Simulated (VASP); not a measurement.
# Si (Imma) in VASP: a series of runs

The runs below take Si through single point, with r2SCAN.

All numbers are computed with VASP 6.6.1; they aren't measurements. Logs are shortened: lines on timing, memory, paths and dates and some standing lists are left out, and cuts for length are marked.

## 1. The crystal as given

It takes space group Imma (No. 74, orthorhombic). The conventional cell has a = 4.502 Å, b = 4.737 Å, c = 2.550 Å, α = 90.00°, β = 90.00°, γ = 90.00°. Si (site symmetry mm2) has 8 Si at 2.39 to 2.74 Å as nearest neighbours.

This isn't the form of Si at room conditions, which is diamond.

## 2. Single point, r2SCAN

POSCAR

```
Si
1.0
    3.5074800000      0.0000000000      0.0000000000
   -2.5805327124      2.3755561181      0.0000000000
   -0.3087211125     -1.2481625456      3.2633108165
Si
2
Direct
    0.8070000000      0.0570000000      0.7500000000
    0.1930000000      0.9430000000      0.2500000000
```

INCAR.step1

```
SYSTEM = Si
  PREC = Accurate
  ENCUT = 520
  ISMEAR = -1
  SIGMA = 0.1
  LREAL = .FALSE.
  LASPH = .TRUE.
  NELM = 100
  NBANDS = 11
  GGA = PE
  ALGO = Normal
  EDIFF = 1E-4
  LWAVE = .TRUE.
  LCHARG = .FALSE.
```

INCAR.step2

```
SYSTEM = Si
  PREC = Accurate
  ENCUT = 520
  EDIFF = 1E-7
  ISMEAR = -1
  SIGMA = 0.1
  LREAL = .FALSE.
  LASPH = .TRUE.
  NELM = 100
  ALGO = Normal
  ISIF = 2
  LWAVE = .FALSE.
  LCHARG = .TRUE.
  METAGGA = R2SCAN
  LMIXTAU = .TRUE.
  LELF = .TRUE.
  LVHAR = .TRUE.
  NBANDS = 11
  ISTART = 1
```

KPOINTS

```
regular mesh
0
G
  6 6 6
  0 0 0
```

Potentials or basis: VASP PAW PBE potentials, release 64 (Si).

Started as:

```sh
> cat potpaw_PBE.64/Si/POTCAR > POTCAR
> cp INCAR.step1 INCAR
> mpirun -np 1 vasp_std > vasp.out
> cp INCAR.step2 INCAR
> mpirun -np 1 vasp_std > vasp.out
```

OUTCAR:

```text
SYSTEM = Si
   PREC = Accurate
   ENCUT = 520
   EDIFF = 1E-7
   ISMEAR = -1
   LREAL = .FALSE.
   LASPH = .TRUE.
   NELM = 100
   ISIF = 2
   METAGGA = R2SCAN
   ISTART = 1

 ion  position               nearest neighbor table
   1  0.807  0.057  0.750-   2 2.39   2 2.39   2 2.46   2 2.46   2 2.74   2 2.74
   2  0.193  0.943  0.250-   1 2.39   1 2.39   1 2.46   1 2.46   1 2.74   1 2.74

  LATTYP: Found a body centered orthorhombic cell.
 ALAT       =     2.5499996361
 B/A-ratio  =     1.7654903355
 C/A-ratio  =     1.8576471851

  Lattice vectors:

 A1 = (  -2.5805327124,   2.3755561181,   0.0000000000)
 A2 = (  -0.6182261751,  -1.1273935725,  -3.2633108165)
 A3 = (  -0.3087211125,  -1.2481625456,   3.2633108165)

Analysis of symmetry for initial positions (statically):
=====================================================================
 Subroutine PRICEL returns:
 Original cell was already a primitive cell.

 Routine SETGRP: Setting up the symmetry group for a
 body centered orthorhombic supercell.

 Subroutine GETGRP returns: Found  8 space group operations
 (whereof  4 operations were pure point group operations)
 out of a pool of  8 trial point group operations.

The static configuration has the point symmetry C_2h.
 The point group associated with its full space group is D_2h.

Analysis of symmetry for dynamics (positions and initial velocities):
=====================================================================
 Subroutine PRICEL returns:
 Original cell was already a primitive cell.

 Routine SETGRP: Setting up the symmetry group for a
 body centered orthorhombic supercell.

 Subroutine GETGRP returns: Found  8 space group operations
 (whereof  4 operations were pure point group operations)
 out of a pool of  8 trial point group operations.

The dynamic configuration has the point symmetry C_2h.
 The point group associated with its full space group is D_2h.

 Subroutine INISYM returns: Found  8 space group operations
 (whereof  4 operations are pure point group operations),
 and found     1 'primitive' translations

----------------------------------------------------------------------------------------

                                     Primitive cell

  volume of cell :      27.1906

  direct lattice vectors                    reciprocal lattice vectors
     3.507480000  0.000000000  0.000000000     0.285104976  0.309705467  0.145429202
    -2.580532712  2.375556118  0.000000000     0.000000000  0.420954063  0.161007984
    -0.308721113 -1.248162546  3.263310817     0.000000000  0.000000000  0.306437252

  length of vectors
     3.507480000  3.507480000  3.507480000     0.445367237  0.450694901  0.306437252

  position of ions in fractional coordinates (direct lattice)
     0.807000000  0.057000000  0.750000000
     0.193000000  0.943000000  0.250000000

  ion indices of the primitive-cell ions
   primitive index   ion index
                 1           1
                 2           2

----------------------------------------------------------------------------------------

 KPOINTS: regular mesh

Automatic generation of k-mesh.
 Grid dimensions read from file:
 generate k-points for:    6    6    6

 Generating k-lattice:

  Cartesian coordinates                     Fractional coordinates (reciprocal lattice)
     0.047517496  0.051617578  0.024238200     0.166666667  0.000000000  0.000000000
     0.000000000  0.070159011  0.026834664     0.000000000  0.166666667  0.000000000
     0.000000000  0.000000000  0.051072875     0.000000000  0.000000000  0.166666667

  Length of vectors
     0.074227873  0.075115817  0.051072875

  Shift w.r.t. Gamma in fractional coordinates (k-lattice)
     0.000000000  0.000000000  0.000000000

 Subroutine IBZKPT returns following result:
 ===========================================

 Found     46 irreducible k-points:

 Following reciprocal coordinates:
            Coordinates               Weight
  0.000000  0.000000  0.000000      1.000000
  0.166667  0.000000 -0.000000      4.000000
  0.333333 -0.000000 -0.000000      4.000000
  0.500000  0.000000 -0.000000      2.000000
  0.000000  0.166667 -0.000000      4.000000
  0.166667  0.166667 -0.000000      8.000000
[... 16 lines left out ...]
 -0.166667  0.166667  0.166667      2.000000
  0.166667  0.333333  0.166667      4.000000
 [... further k-points ...]
   k-points           NKPTS =     46   k-points in BZ     NKDIM =     46   number of bands    NBANDS=     11
   number of dos      NEDOS =    301   number of ions     NIONS =      2
   total plane-waves  NPLWV =  21952
   dimension x,y,z NGX =    28 NGY =   28 NGZ =   28
   dimension x,y,z NGXF=    56 NGYF=   56 NGZF=   56
   ions per type =               2
   NGX,Y,Z   is equivalent  to a cutoff of  13.27, 13.27, 13.27 a.u.
   NGXF,Y,Z  is equivalent  to a cutoff of  26.54, 26.54, 26.54 a.u.
 SYSTEM =  Si
   PREC   = accura    normal or accurate (medium, high low for compatibility)
   ISTART =      1    job   : 0-new  1-cont  2-samecut
   ICHARG =      0    charge: 1-file 2-atom 10-const
   ISPIN  =      1    spin polarized calculation?
   LNONCOLLINEAR =      F non collinear calculations
   LSORBIT =      F    spin-orbit coupling
   LASPH  =      T    aspherical Exc in radial PAW
   ENCUT  =  520.0 eV  38.22 Ry    6.18 a.u.   6.52  6.52  6.52*2*pi/ulx,y,z
   NELM   =    100;   NELMIN=  2; NELMDL=  0     # of ELM steps
   EDIFF  = 0.1E-06   stopping-criterion for ELM
   LREAL  =      F    real-space projection
   EDIFFG = 0.1E-05   stopping-criterion for IOM
   NSW    =      0    number of steps for IOM
   IBRION =     -1    ionic relax: 0-MD 1-quasi-New 2-CG
   NFREE  =      0    steps in history (QN), initial steepest desc. (CG)
   ISIF   =      2    stress and relaxation
   ISYM   =      2    0-nonsym 1-usesym 2-fastsym
   POTIM  = 0.5000    time-step for ionic-motion
   TEBEG  =    0.0;   TEEND  =   0.0 temperature during run
   PSTRESS=    0.0 pullay stress
   NELECT =       8.0000    total number of electrons
   NUPDOWN=      -1.0000    fix difference up-down
   EMIN   =  10.00;   EMAX   =-10.00  energy-range for DOS
   EFERMI =   0.00;   METHOD = LEGACY
   ISMEAR =    -1;   SIGMA  =   0.10  broadening in eV -4-tet -1-fermi 0-gaus
   EFERMI_NEDOS =   21; number of points for ismear=-14 and -15
   IALGO  =     38    algorithm
   IMIX   =      4    mixing-type and parameters
     AMIX     =   0.40;   BMIX     =  1.00
     AMIX_MAG =   1.60;   BMIX_MAG =  1.00
  volume/ion in A,a.u.               =      13.60        91.75
  Fermi-wavevector in a.u.,A,eV,Ry     =   1.088843  2.057615 16.130776  1.185579
  Thomas-Fermi vector in A             =   2.225033
   LORBIT       =      0    0 simple, 1 ext, 2 COOP (PROOUT), +10 PAW based schemes
   METAGGA = R2SCAN    functional components
   LHFCALC =     F    Hartree Fock is set to
   AEXX    =    0.0000 exact exchange contribution
   IVDW    =     0    specifies the selected vdW correction
   LEPSILON=     F    determine dielectric tensor
   LRPA    =     F    only Hartree local field effects (RPA)
 non-spin polarized calculation
  energy-cutoff  :      520.00
  volume of cell :       27.19
 maximum number of plane-waves:       761
 NGX is ok and might be reduce to    28
   NGX = 13   NGY = 13   NGZ = 13

 number of electron       8.0000000 magnetization

 Free energy of the ion-electron system (eV)
  ---------------------------------------------------
  ext. energy  EPLUGINS =         0.00000000
  ---------------------------------------------------
  free energy    TOTEN  =       -16.52532258 eV

  energy without entropy =      -16.48871896  energy(sigma->0) =      -16.50702077

 E-fermi :  10.9072     XC(G=0): -12.0152

 val. band max:       10.8575397449   @ k =   0.5000   0.1667  -0.0000
 cond. band min:      10.9460573598   @ k =   0.3333   0.3333   0.0000
 fundamental gap:      0.0885176149
 Fermi energy:        10.9071604493

 k-point     1 :       0.0000    0.0000    0.0000
  band No.  band energies     occupation
      1      -4.9194      2.00000
      2       7.4599      2.00000
      3       8.0114      2.00000
      4       9.1110      2.00000
      5      12.0344      0.00003
      6      18.8557      0.00000
      7      20.3536      0.00000
      8      21.3921      0.00000
      9      22.0371      0.00000
     10      22.2196      0.00000
     11      23.5159      0.00000

 k-point     2 :       0.1667    0.0000   -0.0000
  band No.  band energies     occupation
      1      -4.0788      2.00000
      2       7.1502      2.00000
      3       7.3518      2.00000
      4      11.0692      0.33033
      5      13.7351      0.00000
      6      15.7467      0.00000
      7      15.9190      0.00000
      8      18.4873      0.00000
      9      19.0164      0.00000
     10      20.4054      0.00000
     11      23.9526      0.00000

 k-point     3 :       0.3333   -0.0000   -0.0000
  band No.  band energies     occupation
      1      -1.5804      2.00000
      2       7.2550      2.00000
      3       7.9191      2.00000
      4       8.0740      2.00000
      5      12.0110      0.00003
      6      13.5972      0.00000
      7      16.1705      0.00000
      8      16.6852      0.00000
      9      17.9913      0.00000
     10      18.0440      0.00000
     11      26.2836      0.00000

 k-point     4 :       0.5000    0.0000   -0.0000
  band No.  band energies     occupation
      1       2.3641      2.00000
      2       2.6391      2.00000
      3       8.7821      2.00000
      4       9.2553      2.00000
      5       9.3555      2.00000
      6      10.7795      1.56378
      7      15.9921      0.00000
      8      16.3425      0.00000
      9      21.6371      0.00000
     10      22.8109      0.00000
     11      23.2822      0.00000
[... 239 lines left out ...]
 k-point    22 :       0.3333    0.1667    0.1667
  band No.  band energies     occupation
      1       3.1586      2.00000
      2       3.4230      2.00000
      3       5.5574      2.00000
      4       5.7980      2.00000
      5      13.7533      0.00000
      6      14.6888      0.00000
      7      16.8801      0.00000
      8      17.0332      0.00000
      9      18.8289      0.00000
     10      19.6701      0.00000
     11      23.6953      0.00000

 k-point    23 :      -0.1667    0.1667    0.1667
  band No.  band energies     occupation
      1      -4.0823      2.00000
      2       4.2285      2.00000
      3       5.6105      2.00000
      4      13.6765      0.00000
      5      14.6631      0.00000
      6      15.9476      0.00000
      7      19.6535      0.00000
      8      19.9040      0.00000
      9      21.0551      0.00000
     10      22.2535      0.00000
     11      24.6485      0.00000

 k-point    24 :       0.1667    0.3333    0.1667
  band No.  band energies     occupation
      1       3.1864      2.00000
      2       3.6420      2.00000
      3       5.3539      2.00000
      4       5.6327      2.00000
      5      13.2325      0.00000
      6      15.4084      0.00000
      7      16.7401      0.00000
      8      16.9441      0.00000
      9      18.8490      0.00000
     10      21.3652      0.00000
     11      22.7829      0.00000

 [... further k-points ...]
[... 5 lines left out ...]
  --------------------------------------------------------------------------------------
  -------------------------------------------------------------------------------------
  Total        2.9586481      1.0662090      3.2088949     -0.8710594     -0.3200704      0.8202687
  in kB      174.3351483     62.8252167    189.0806738    -51.3262375    -18.8598020     48.3334482
  external PRESSURE =     142.0803463 kB  Pullay stress =       0.0000000 kB

 VOLUME and BASIS-vectors are now :
 -----------------------------------------------------------------------------
  energy-cutoff  :      520.00
  volume of cell :       27.19
      direct lattice vectors                 reciprocal lattice vectors
     3.507480000  0.000000000  0.000000000     0.285104976  0.309705467  0.145429202
    -2.580532712  2.375556118  0.000000000     0.000000000  0.420954063  0.161007984
    -0.308721113 -1.248162546  3.263310817     0.000000000  0.000000000  0.306437252

 POSITION                                       TOTAL-FORCE (eV/Angst)
 -----------------------------------------------------------------------------------
      2.45191     -0.80072      2.44748        -0.007515     -0.019260      0.000000
     -1.83368      1.92811      0.81583         0.007515      0.019260     -0.000000
 -----------------------------------------------------------------------------------
    total drift:                               -0.000000      0.000000     -0.000000

  FREE ENERGIE OF THE ION-ELECTRON SYSTEM (eV)
  ---------------------------------------------------
  free  energy   TOTEN  =       -16.5253225800 eV

  energy  without entropy=      -16.4887189559  energy(sigma->0) =      -16.50702077
```

Wall time 41 s (1 thread of Intel Xeon 6975P-C (Granite Rapids), shared host); peak memory 0.15 GiB.

Results:

| Item | Value |
| --- | --- |
| Free energy | -16.5253 eV |
| Pressure | 14.2 GPa |
| Largest force | 0.021 eV/Å |
| Band gap on the k mesh | none (metal or under the smearing width) |

Forces on the atoms (eV/Å):
```
Si  -0.008 -0.019  0.000
Si   0.008  0.019  0.000
```

Levels at points of the mesh, in eV from the Fermi level:
```tsv
k point	band 1	band 2	band 3	band 4	band 5	band 6	band 7	band 8
(0.00, 0.00, 0.00)	-15.83	-3.45	-2.90	-1.80	1.13	7.95	9.45	10.48
(0.50, 0.00, 0.00)	-8.54	-8.27	-2.13	-1.65	-1.55	-0.13	5.08	5.44
(0.00, 0.50, 0.00)	-8.45	-7.95	-3.28	-2.58	-1.56	1.08	5.36	6.40
(0.50, 0.50, 0.00)	-12.29	-12.29	-0.11	-0.11	3.03	3.03	9.10	9.10
(0.50, 0.50, 0.50)	-9.93	-8.78	-8.30	-8.04	5.95	6.70	14.98	15.83
```

Caveat: the k mesh is coarse (spacing up to 0.47 Å⁻¹), so the values aren't converged; the PAW data sets were made with another functional, which shifts forces and pressure a little.

(Part 1 of 2 ends here.)
